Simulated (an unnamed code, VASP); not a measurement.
# Cross-check of Na25S11 between VASP and the unnamed code, part 2 of 2

One calculation is typed for both programs; each brings its own data sets and cutoff. How far apart do they land?  The structure shown is the end of the VASP relaxation below.

VASP 6.6.1 and the unnamed code.

So far: The structure; VASP: relaxation, PBE.

**3. The unnamed code: single point, PBE**

Level of this step: the unnamed code beside VASP: Kohn-Sham DFT, plane waves, PBE (unnamed code).

The unnamed code runs on its default PAW (the set named soft_2) files.

The same cell, functional, mesh and smearing now go to the unnamed code, which takes its cutoff from its data sets.

input.yaml

```yaml
crystal:
  lattice:
    - [0.0, 6.547, 6.547]
    - [6.547, 0.0, 6.547]
    - [9.8205, 9.8205, 0.0]
  atoms:
    - { symbol: Na, position: [0.00286796, 0.00102916, 0.99982959], spin: 0.6 }
    - { symbol: Na, position: [0.37412769, 0.37430112, 0.26016326] }
    - { symbol: Na, position: [0.37846201, 0.37812058, 0.58320539] }
    - { symbol: Na, position: [0.38296001, 0.38240076, 0.90078249] }
    - { symbol: Na, position: [0.37403698, 0.86020525, 0.2610571] }
    - { symbol: Na, position: [0.37924742, 0.87004636, 0.58024221] }
    - { symbol: Na, position: [0.43854808, 0.85502001, 0.9007522] }
    - { symbol: Na, position: [0.8605703, 0.37301438, 0.26103803] }
    - { symbol: Na, position: [0.87027243, 0.37903831, 0.58012554] }
    - { symbol: Na, position: [0.85507618, 0.43754477, 0.9008514], spin: 0.6 }
    - { symbol: Na, position: [0.85249635, 0.85215733, 0.29506756] }
    - { symbol: Na, position: [0.87585232, 0.8757238, 0.58237592] }
    - { symbol: Na, position: [0.85661832, 0.85558728, 0.90125853], spin: 0.6 }
    - { symbol: Na, position: [0.14491193, 0.14395481, 0.09978084] }
    - { symbol: Na, position: [0.12408414, 0.12373809, 0.41794372] }
    - { symbol: Na, position: [0.14737168, 0.1472583, 0.70500363] }
    - { symbol: Na, position: [0.14348161, 0.56249474, 0.09922334], spin: 0.6 }
    - { symbol: Na, position: [0.12954421, 0.62017389, 0.42016197] }
    - { symbol: Na, position: [0.13894115, 0.62585794, 0.7394711] }
    - { symbol: Na, position: [0.5636964, 0.14330117, 0.09906165] }
    - { symbol: Na, position: [0.62034377, 0.12923024, 0.42009306] }
    - { symbol: Na, position: [0.62634465, 0.13878886, 0.73947231] }
    - { symbol: Na, position: [0.61709947, 0.61669313, 0.09951244] }
    - { symbol: Na, position: [0.62147381, 0.62103565, 0.41715243] }
    - { symbol: Na, position: [0.62535927, 0.62536873, 0.73974609] }
    - { symbol: S, position: [0.99974169, 0.9992514, 0.33440205] }
    - { symbol: S, position: [0.00023579, 0.99995786, 0.66588283] }
    - { symbol: S, position: [0.9998839, 0.49916889, 7.495e-05] }
    - { symbol: S, position: [0.00027977, 0.49846116, 0.33392906] }
    - { symbol: S, position: [0.99933789, 0.50093591, 0.66631838] }
    - { symbol: S, position: [0.50028928, 0.9992563, 0.00017842] }
    - { symbol: S, position: [0.49876756, 0.00021542, 0.33396879] }
    - { symbol: S, position: [0.50107915, 0.99929305, 0.66632541] }
    - { symbol: S, position: [0.49947094, 0.49966841, 0.00015974] }
    - { symbol: S, position: [0.49657392, 0.49615943, 0.3394241] }
    - { symbol: S, position: [0.50313209, 0.50298409, 0.66091106] }
total_charge: 2
hamiltonian:
  xc: pbe
  pseudopotentials: { kind: paw }
magnetization:
  spin_polarized: true
kpoints:
  mp_grid: { grid: [2, 2, 1] }
scf:
  occupations: { method: gaussian, width: 0.05 }
  n_extra_bands: 16
output:
  forces: true
  eigenvalues: true
```

The run is started by

```sh
$ dft run input.yaml --threads 8 --pin off --max-ram 18432MiB --backend cpu --events-out ev --progress --plain --runs-dir out
```

Numbers of over 12 decimals in the logs are rounded to 6 here.

The program printed:

```text
Warning: the band count 161 (scf.n_extra_bands) hosts the net moment |M| = 2.4000 μB (N_el = 289) but caps the reachable moment at 2·n_bands − N_el = 33.0000 μB, below the 182 bands that the automatic rule leaves for it — a moment growing past the seed, or the majority channel's smearing tail, pins there with fewer empty majority states than that count leaves; raise or omit scf.n_extra_bands unless the cap is intended
scf.n_extra_bands = 16 over 145 filled bands (N_el = 289.0): the run solves 161 bands
Engine: dft, aarch64-unknown-linux-gnu
Pseudopotentials: kind: paw
Pseudopotential: Na, paw, valence charge 9, recommended cutoff 420 eV (normal), Na.paw
Pseudopotential: S, paw, valence charge 6, recommended cutoff 420 eV (normal), S.paw
Functional definition: PBE
  parameter kappa = 0.804
  parameter beta = 0.066725
  exchange = pbe_x(kappa = kappa, mu = beta*pi^2/3)
  correlation = pbe_c(beta = beta)
Crystal: 36 atoms, lattice volume = 841.876 Å³
Basis set: ecut = 420 eV, 16465 PW (Γ), exchange–correlation on 128×128×192 points (8 copies of the dense FFT grid, shifted against one another)
Bands: 161, of which v1, the nominal top of the filled ones, is band 145 counted from 1 (144 counted from 0)
Symmetry: 1 space group operations
Space group: P1 (ITA 1), of the structure as read, at distance tolerance 9.4e-5 Å
Magnetic group: BNS 1.1 (UNI 1), of the structure as read, at distance tolerance 9.4e-5 Å
k-points: 4
Non-local potential: Na, projectors of the file, l = 0: 3, l = 1: 2, l = 2: 1
Non-local potential: S, projectors of the file, l = 0: 2, l = 1: 2, l = 2: 2
PAW form: soft (Blöchl's): semilocal exchange-correlation on the pseudo side does not see the compensation charge
PAW one-centre angular grid: Na, 110 points (default); XC on 64 Gauss nodes
PAW one-centre angular grid: S, 110 points (default); XC on 64 Gauss nodes
Initial density: superposition of atomic densities (chi_scale 0.1, normalization cell, long waves kept (reshape's long-wave potential 0.27 eV rms))
Starting moments: Σ|m| = 2.4 μB on 4 of 36 sites
Initial wavefunctions: pseudopotential atomic-orbital guess
Functional: x = pbe(κ = 0.804, μ = 0.219515), c = pbe(β = 0.066725)
SCF iter   1: F=—  HF=-47130.288957 eV  |F-HF|=—  |Δ(HF+E_count)|=         —  Δρ=3.50e-2 (↑2.41e-2 ↓3.50e-2)  dr2=1.43e1  dr2_m=2.47e0  M=0.475 μB ∫|m|=0.553 μB  β_m=0.30  ethr=3.10e-3  ⟨swp⟩=6.9  Hψ=5173  notcnv=0
preconditioner: auto → Kerker (q_TF=auto, 2.283 Å⁻¹)  [metal: Δε(μ)=0.035 eV  Ē_g=7.434 eV  σ=0.050 eV  W_gap=0.37  n_scr=166 (ndim 8)  ℏωp=12.1 eV  f_vac=0.000  D(μ)=7.74/eV (n_scr^D=26)]
spin=Collinear: Kerker preconditioning applied to the charge; magnetization (m = ρ↑ − ρ↓) channel mixes plain (no charge-response kernel on spin).
SCF iter   2: F=—  HF=-47127.104210 eV  |F-HF|=—  |Δ(HF+E_count)|=    3.18e0  Δρ=2.36e-2 (↑1.62e-2 ↓2.36e-2)  dr2=7.66e0  dr2_m=1.24e0  M=0.500 μB ∫|m|=0.550 μB  β_m=0.30  ethr=3.10e-3  ⟨swp⟩=3.0  Hψ=2251  notcnv=0  defer=49
SCF iter   3: F=—  HF=-47124.778158 eV  |F-HF|=—  |Δ(HF+E_count)|=    2.33e0  Δρ=1.10e-2 (↑1.10e-2 ↓9.97e-3)  dr2=1.36e0  dr2_m=6.22e-1  M=0.500 μB ∫|m|=0.542 μB  β_m=0.30  ethr=2.65e-3  ⟨swp⟩=2.6  Hψ=2411  notcnv=0  defer=69
SCF iter   4: F=—  HF=-47124.642934 eV  |F-HF|=—  |Δ(HF+E_count)|=   1.35e-1  Δρ=6.83e-3 (↑6.42e-3 ↓6.83e-3)  dr2=2.76e-1  dr2_m=3.15e-1  M=0.500 μB ∫|m|=0.535 μB  β_m=0.30  ethr=4.72e-4  ⟨swp⟩=2.2  Hψ=2414  notcnv=0  defer=82
SCF iter   5: F=—  HF=-47124.709765 eV  |F-HF|=—  |Δ(HF+E_count)|=   6.68e-2  Δρ=4.98e-3 (↑4.98e-3 ↓4.82e-3)  dr2=1.36e-1  dr2_m=1.60e-1  M=0.500 μB ∫|m|=0.530 μB  β_m=0.30  ethr=9.54e-5  ⟨swp⟩=2.2  Hψ=1562  notcnv=0  defer=80
SCF iter   6: F=—  HF=-47124.747070 eV  |F-HF|=—  |Δ(HF+E_count)|=   3.73e-2  Δρ=3.41e-3 (↑3.26e-3 ↓3.41e-3)  dr2=2.84e-2  dr2_m=8.12e-2  M=0.500 μB ∫|m|=0.527 μB  β_m=0.30  ethr=4.71e-5  ⟨swp⟩=3.0  Hψ=2425  notcnv=0  defer=80
SCF iter   7: F=—  HF=-47124.763406 eV  |F-HF|=—  |Δ(HF+E_count)|=   1.63e-2  Δρ=2.42e-3 (↑2.34e-3 ↓2.42e-3)  dr2=2.05e-2  dr2_m=4.14e-2  M=0.500 μB ∫|m|=0.526 μB  β_m=0.30  ethr=9.83e-6  ⟨swp⟩=1.6  Hψ=1213  notcnv=0  defer=80
SCF iter   8: F=—  HF=-47124.770167 eV  |F-HF|=—  |Δ(HF+E_count)|=   6.76e-3  Δρ=1.69e-3 (↑1.69e-3 ↓1.65e-3)  dr2=6.39e-3  dr2_m=2.11e-2  M=0.500 μB ∫|m|=0.525 μB  β_m=0.30  ethr=7.11e-6  ⟨swp⟩=2.0  Hψ=2412  notcnv=0  defer=80
SCF iter   9: F=—  HF=-47124.772220 eV  |F-HF|=—  |Δ(HF+E_count)|=   2.05e-3  Δρ=1.20e-3 (↑1.20e-3 ↓1.18e-3)  dr2=4.65e-3  dr2_m=1.08e-2  M=0.500 μB ∫|m|=0.525 μB  β_m=0.30  ethr=2.21e-6  ⟨swp⟩=1.8  Hψ=1349  notcnv=0  defer=80
SCF iter  10: F=—  HF=-47124.772044 eV  |F-HF|=—  |Δ(HF+E_count)|=   1.75e-4  Δρ=8.58e-4 (↑8.54e-4 ↓8.58e-4)  dr2=1.03e-3  dr2_m=5.50e-3  M=0.500 μB ∫|m|=0.525 μB  β_m=0.30  ethr=1.61e-6  ⟨swp⟩=2.0  Hψ=1517  notcnv=0  defer=80
[...]
spin-set hold released at iteration 10 (site moments contracting): the magnetisation degrees of freedom join the quasi-Newton model from the next iteration; the mixer history was flushed
[...]
SCF iter  12: F=—  HF=-47124.775748 eV  |F-HF|=—  |Δ(HF+E_count)|=   2.27e-3  Δρ=3.80e-5 (↑3.59e-5 ↓3.80e-5)  dr2=4.29e-4  dr2_m=6.50e-7  M=0.500 μB ∫|m|=0.527 μB  β_m=0.82  ethr=2.82e-7  ⟨swp⟩=2.0  Hψ=2381  notcnv=0  defer=80
SCF iter  13: F=—  HF=-47124.775884 eV  |F-HF|=—  |Δ(HF+E_count)|=   1.36e-4  Δρ=2.40e-5 (↑2.32e-5 ↓2.40e-5)  dr2=2.79e-4  dr2_m=5.03e-8  M=0.500 μB ∫|m|=0.527 μB  β_m=0.91  ethr=1.49e-7  ⟨swp⟩=2.0  Hψ=1478  notcnv=0  defer=80
SCF iter  14: F=—  HF=-47124.775845 eV  |F-HF|=—  |Δ(HF+E_count)|=   3.86e-5  Δρ=1.65e-5 (↑1.65e-5 ↓1.44e-5)  dr2=5.38e-5  dr2_m=1.27e-7  M=0.500 μB ∫|m|=0.528 μB  β_m=0.96  ethr=9.65e-8  ⟨swp⟩=2.0  Hψ=1473  notcnv=0  defer=80
SCF iter  15: F=—  HF=-47124.775710 eV  |F-HF|=—  |Δ(HF+E_count)|=   1.35e-4  Δρ=1.09e-5 (↑1.09e-5 ↓1.05e-5)  dr2=1.36e-5  dr2_m=5.85e-9  M=0.500 μB ∫|m|=0.528 μB  β_m=0.98  ethr=1.86e-8  ⟨swp⟩=3.0  Hψ=2381  notcnv=0  defer=80
SCF iter  16: F=—  HF=-47124.775720 eV  |F-HF|=—  |Δ(HF+E_count)|=   1.01e-5  Δρ=6.00e-6 (↑5.47e-6 ↓6.00e-6)  dr2=4.26e-6  dr2_m=5.66e-9  M=0.500 μB ∫|m|=0.527 μB  β_m=0.99  ethr=4.70e-9  ⟨swp⟩=2.0  Hψ=2359  notcnv=0  defer=80
SCF iter  17: F=—  HF=-47124.775722 eV  |F-HF|=—  |Δ(HF+E_count)|=   1.98e-6  Δρ=2.87e-6 (↑2.87e-6 ↓2.84e-6)  dr2=1.25e-6  dr2_m=9.73e-10  M=0.500 μB ∫|m|=0.527 μB  β_m=0.99  ethr=1.48e-9  ⟨swp⟩=2.0  Hψ=2153  notcnv=0  defer=80
SCF iter  18: F=—  HF=-47124.775722 eV  |F-HF|=—  |Δ(HF+E_count)|=   6.59e-8  Δρ=1.20e-6 (↑1.20e-6 ↓1.18e-6)  dr2=2.78e-7  dr2_m=6.82e-10  M=0.500 μB ∫|m|=0.528 μB  β_m=1.00  ethr=4.33e-10  ⟨swp⟩=2.0  Hψ=1572  notcnv=0  defer=80
iter 19 met the thresholds in force, and the SCF goes on: an eigenvalue changes by 0.58 meV, over its tolerance of 0.50 meV (output.eigenvalues, Limitations)
SCF iter  19: F=-47124.775722 eV  HF=-47124.775722 eV  |F-HF|=5.86e-8  |Δ(HF+E_count)|=   3.43e-8  Δρ=6.14e-7 (↑5.89e-7 ↓6.14e-7)  dr2=9.36e-8  dr2_m=8.57e-11  M=0.500 μB ∫|m|=0.528 μB  β_m=1.00  ethr=3.46e-11  ⟨swp⟩=10.8  Hψ=5223  notcnv=0
SCF iter  20: F=-47124.775722 eV  HF=-47124.775722 eV  |F-HF|=1.74e-8  |Δ(HF+E_count)|=   1.68e-8  Δρ=3.81e-7 (↑3.80e-7 ↓3.81e-7)  dr2=2.74e-8  dr2_m=1.18e-11  M=0.500 μB ∫|m|=0.528 μB  ethr=3.24e-11  ⟨swp⟩=2.0  Hψ=3681  notcnv=0
SCF 1 converged in 20 iterations: F = -47124.775722 eV  dr2 = 2.74e-8
  greatest PAW one-centre occupation: 0.999 electrons in one spin orbital (limit 2), on the Na atom at site 0 (counted from 0), in its partial waves of l = 0
SCF converged after 20 iterations
an eigenvalue changed by more than its tolerance at an iteration that met the thresholds in force, so the SCF went on 1 time: the last check found none over its tolerance
Magnetization: 0.5000 μB (144.7500 up, 144.2500 down)
Absolute magnetization: 0.5276 μB (∫|ρ↑−ρ↓|, with the PAW one-centre terms)
Spin contamination: 0.0027 ħ² per cell (⟨S²⟩ above its minimum at these occupations)
Per-site moments (μB) at R_I (Å): [(0.130420, 1.356294), (-0.000127425, 1.132623), (-8.415045609898836e-5, 1.140601), (-0.000198599, 1.122037), (-0.000107892, 1.135323), (0.000109544, 1.144670), (0.002172, 1.111381), (-0.000107929, 1.135164), (0.000110442, 1.144913), (0.00220317, 1.111440), (0.00248306, 1.118889), (0.000758118, 1.159934), (0.00281396, 1.114672), (0.0026058, 1.112586), (0.000758325, 1.159771), (0.0024 [...]
Free energy (F): -47124.775722 eV
Harris-Foulkes:  -47124.775722 eV  (|F-HF|=1.74e-8)
Internal energy: -47124.767145 eV  (E = F + TS)
E sigma→0 (E₀):  -47124.771434 eV
Entropy (-TS):   -0.008577 eV (-0.238 meV/atom)
Fermi energy:    3.250464 eV
--- Per-component energies (eV) ---
  E_band       = -5519.504444
  E_kinetic    = 4199.254234
  E_local      = -35495.044572  (includes V_loc(G=0)·N_el)
  E_nonlocal   = 3190.507920
  E_hartree    = 12926.008302
  E_xc         = -2046.096366
  E_vxc        = -2218.482199  (∫ρ·V_xc dr)
  E_paw        = -13181.036597  (= ΣΔE_a)
  E_vpaw       = -1047.760746  (= ΣTr[D̂ρ^β])
  E_aug_tail   = -0.000769  (compensation charges beyond the density's cutoff)
  E_ewald      = -16718.359297
  E_smearing   = -0.008577  (= −TS)
  E_closure    = -0.000000  (closes the sum)
  E_deformation_potential = 19.793860  (in the stress; not in F)
  Σ components = -47124.775722   (vs F -47124.775722, Δ=0.00e0)
--- Forces (eV/Å), atoms counted from 1 ---
  atom   1  Na     0.00020891     0.00198917     0.00143974
  atom   2  Na     0.00001431     0.00304414    -0.00986823
  atom   3  Na     0.00522124     0.00424905    -0.01272171
  atom   4  Na     0.01318036     0.01216486    -0.00626633
  atom   5  Na     0.00594159    -0.00431277    -0.00834478
  atom   6  Na    -0.00101991    -0.00679026     0.00518972
  atom   7  Na     0.01510034    -0.00122410    -0.02523147
  atom   8  Na     0.00070088     0.00517096    -0.00469683
  atom   9  Na    -0.00408344     0.00086354     0.00578188
  atom  10  Na    -0.00058212     0.01880824    -0.02326120
  atom  11  Na    -0.01253188    -0.01303792     0.01731696
  atom  12  Na    -0.00040333     0.00023081    -0.00563342
  atom  13  Na     0.02302196     0.01939351     0.00850820
  atom  14  Na    -0.01982287    -0.02015307    -0.00514770
  atom  15  Na    -0.00220471    -0.00196657     0.00516558
  atom  16  Na     0.01217477     0.01161236    -0.01802043
  atom  17  Na     0.00250066    -0.01830170     0.02720191
  atom  18  Na     0.00418611    -0.00282141    -0.00525712
  atom  19  Na     0.00217893    -0.00518748     0.00740403
  atom  20  Na    -0.01713796     0.00245100     0.02587970
  atom  21  Na    -0.00158722     0.00636095    -0.00530595
  atom  22  Na    -0.00604956     0.00324252     0.00718133
  atom  23  Na    -0.01323546    -0.01155020     0.00447749
  atom  24  Na    -0.00462946    -0.00571340     0.01307322
[...]
atom  29  S     -0.00636671     0.01055010    -0.00674147
  atom  30  S      0.00420712    -0.01077491     0.00422104
  atom  31  S      0.00298723    -0.00262280     0.00121810
  atom  32  S      0.00817477    -0.00686271    -0.00806841
  atom  33  S     -0.00981472     0.00636187     0.00403427
  atom  34  S      0.00030920     0.00170515     0.00160793
  atom  35  S      0.00120706    -0.00128444     0.00120744
  atom  36  S     -0.00072797     0.00154677     0.00049742
  max |Σ_I F_I| component: 1.79e-6 eV/Å
--- Band table (eV; the first three rows and the last of 8) ---
  k-point 0 ↑: bands = [... 141 lower, 2.0241, 2.0887, 2.0901, 2.6869, 4.9945, 5.3296, 5.6802, 5.7203, ... 12 higher]
  k-point 1 ↑: bands = [... 141 lower, 1.9868, 2.0031, 2.0356, 3.2222, 4.8214, 5.2791, 5.4444, 6.0959, ... 12 higher]
  k-point 2 ↑: bands = [... 141 lower, 1.9871, 2.0030, 2.0352, 3.2221, 4.8211, 5.2791, 5.4445, 6.0959, ... 12 higher]
  k-point 3 ↓: bands = [... 141 lower, 1.9334, 2.0034, 2.0403, 3.6205, 5.0657, 5.4398, 5.7388, 6.1762, ... 12 higher]
```

Wall time 38 s (8 threads of Arm Neoverse N1, shared host); peak memory 4.2 GiB.

Reading the cycles: dr2 is the Hartree energy of the density residual (eV), the measure of convergence; HF is the Harris–Foulkes estimate of the energy, which meets the free energy F at convergence.

**4. Comparison**

Known differences besides the PAW data sets themselves: the data sets hold 289 valence electrons in the unnamed code (default PAW (the set named soft_2) files) and 89 in VASP; the cutoff is 420 eV in the unnamed code and 300 eV in VASP (PREC = Normal, projectors in real space); VASP leaves aspherical gradient terms in its spheres out (LASPH is not set), the unnamed code keeps them; site moments are counted in spheres of each program's own size. Total energies have different zeros and are not compared.

The two programs side by side:

```csv
quantity,unnamed code,VASP,difference
total moment (μB),0.50,0.50,0.00
moment on Na1 (μB),0.13,0.06,+0.07
```

At this near-relaxed geometry the largest component of a force difference is 18 meV/Å.

**5. Results**

```
difference in moment on Na1 (single point, PBE) : 0.07 μB
r.m.s. force difference (single point, PBE)     : 7.8 meV/Å
```

**Reading.** The r.m.s. force difference is 7.8 meV/Å (single point, PBE), within the 12 meV/Å picked in this series as the mark of a large difference. Differences of this kind measure data sets and numerical settings, not the functional's error against experiment.

[Lines on the potential files, build, host, timing and source positions are cut from VASP's logs without a mark.]

[Logs are printed without paths, hosts, clocks, repeated set-up lines and the standing remarks that a program may print on its own settings, such as how far it seeks lower states.]

[Hosts, paths, dates, database ids (printed as entryN), source tags and the programs' standing remarks are cut or masked in the printed files.]
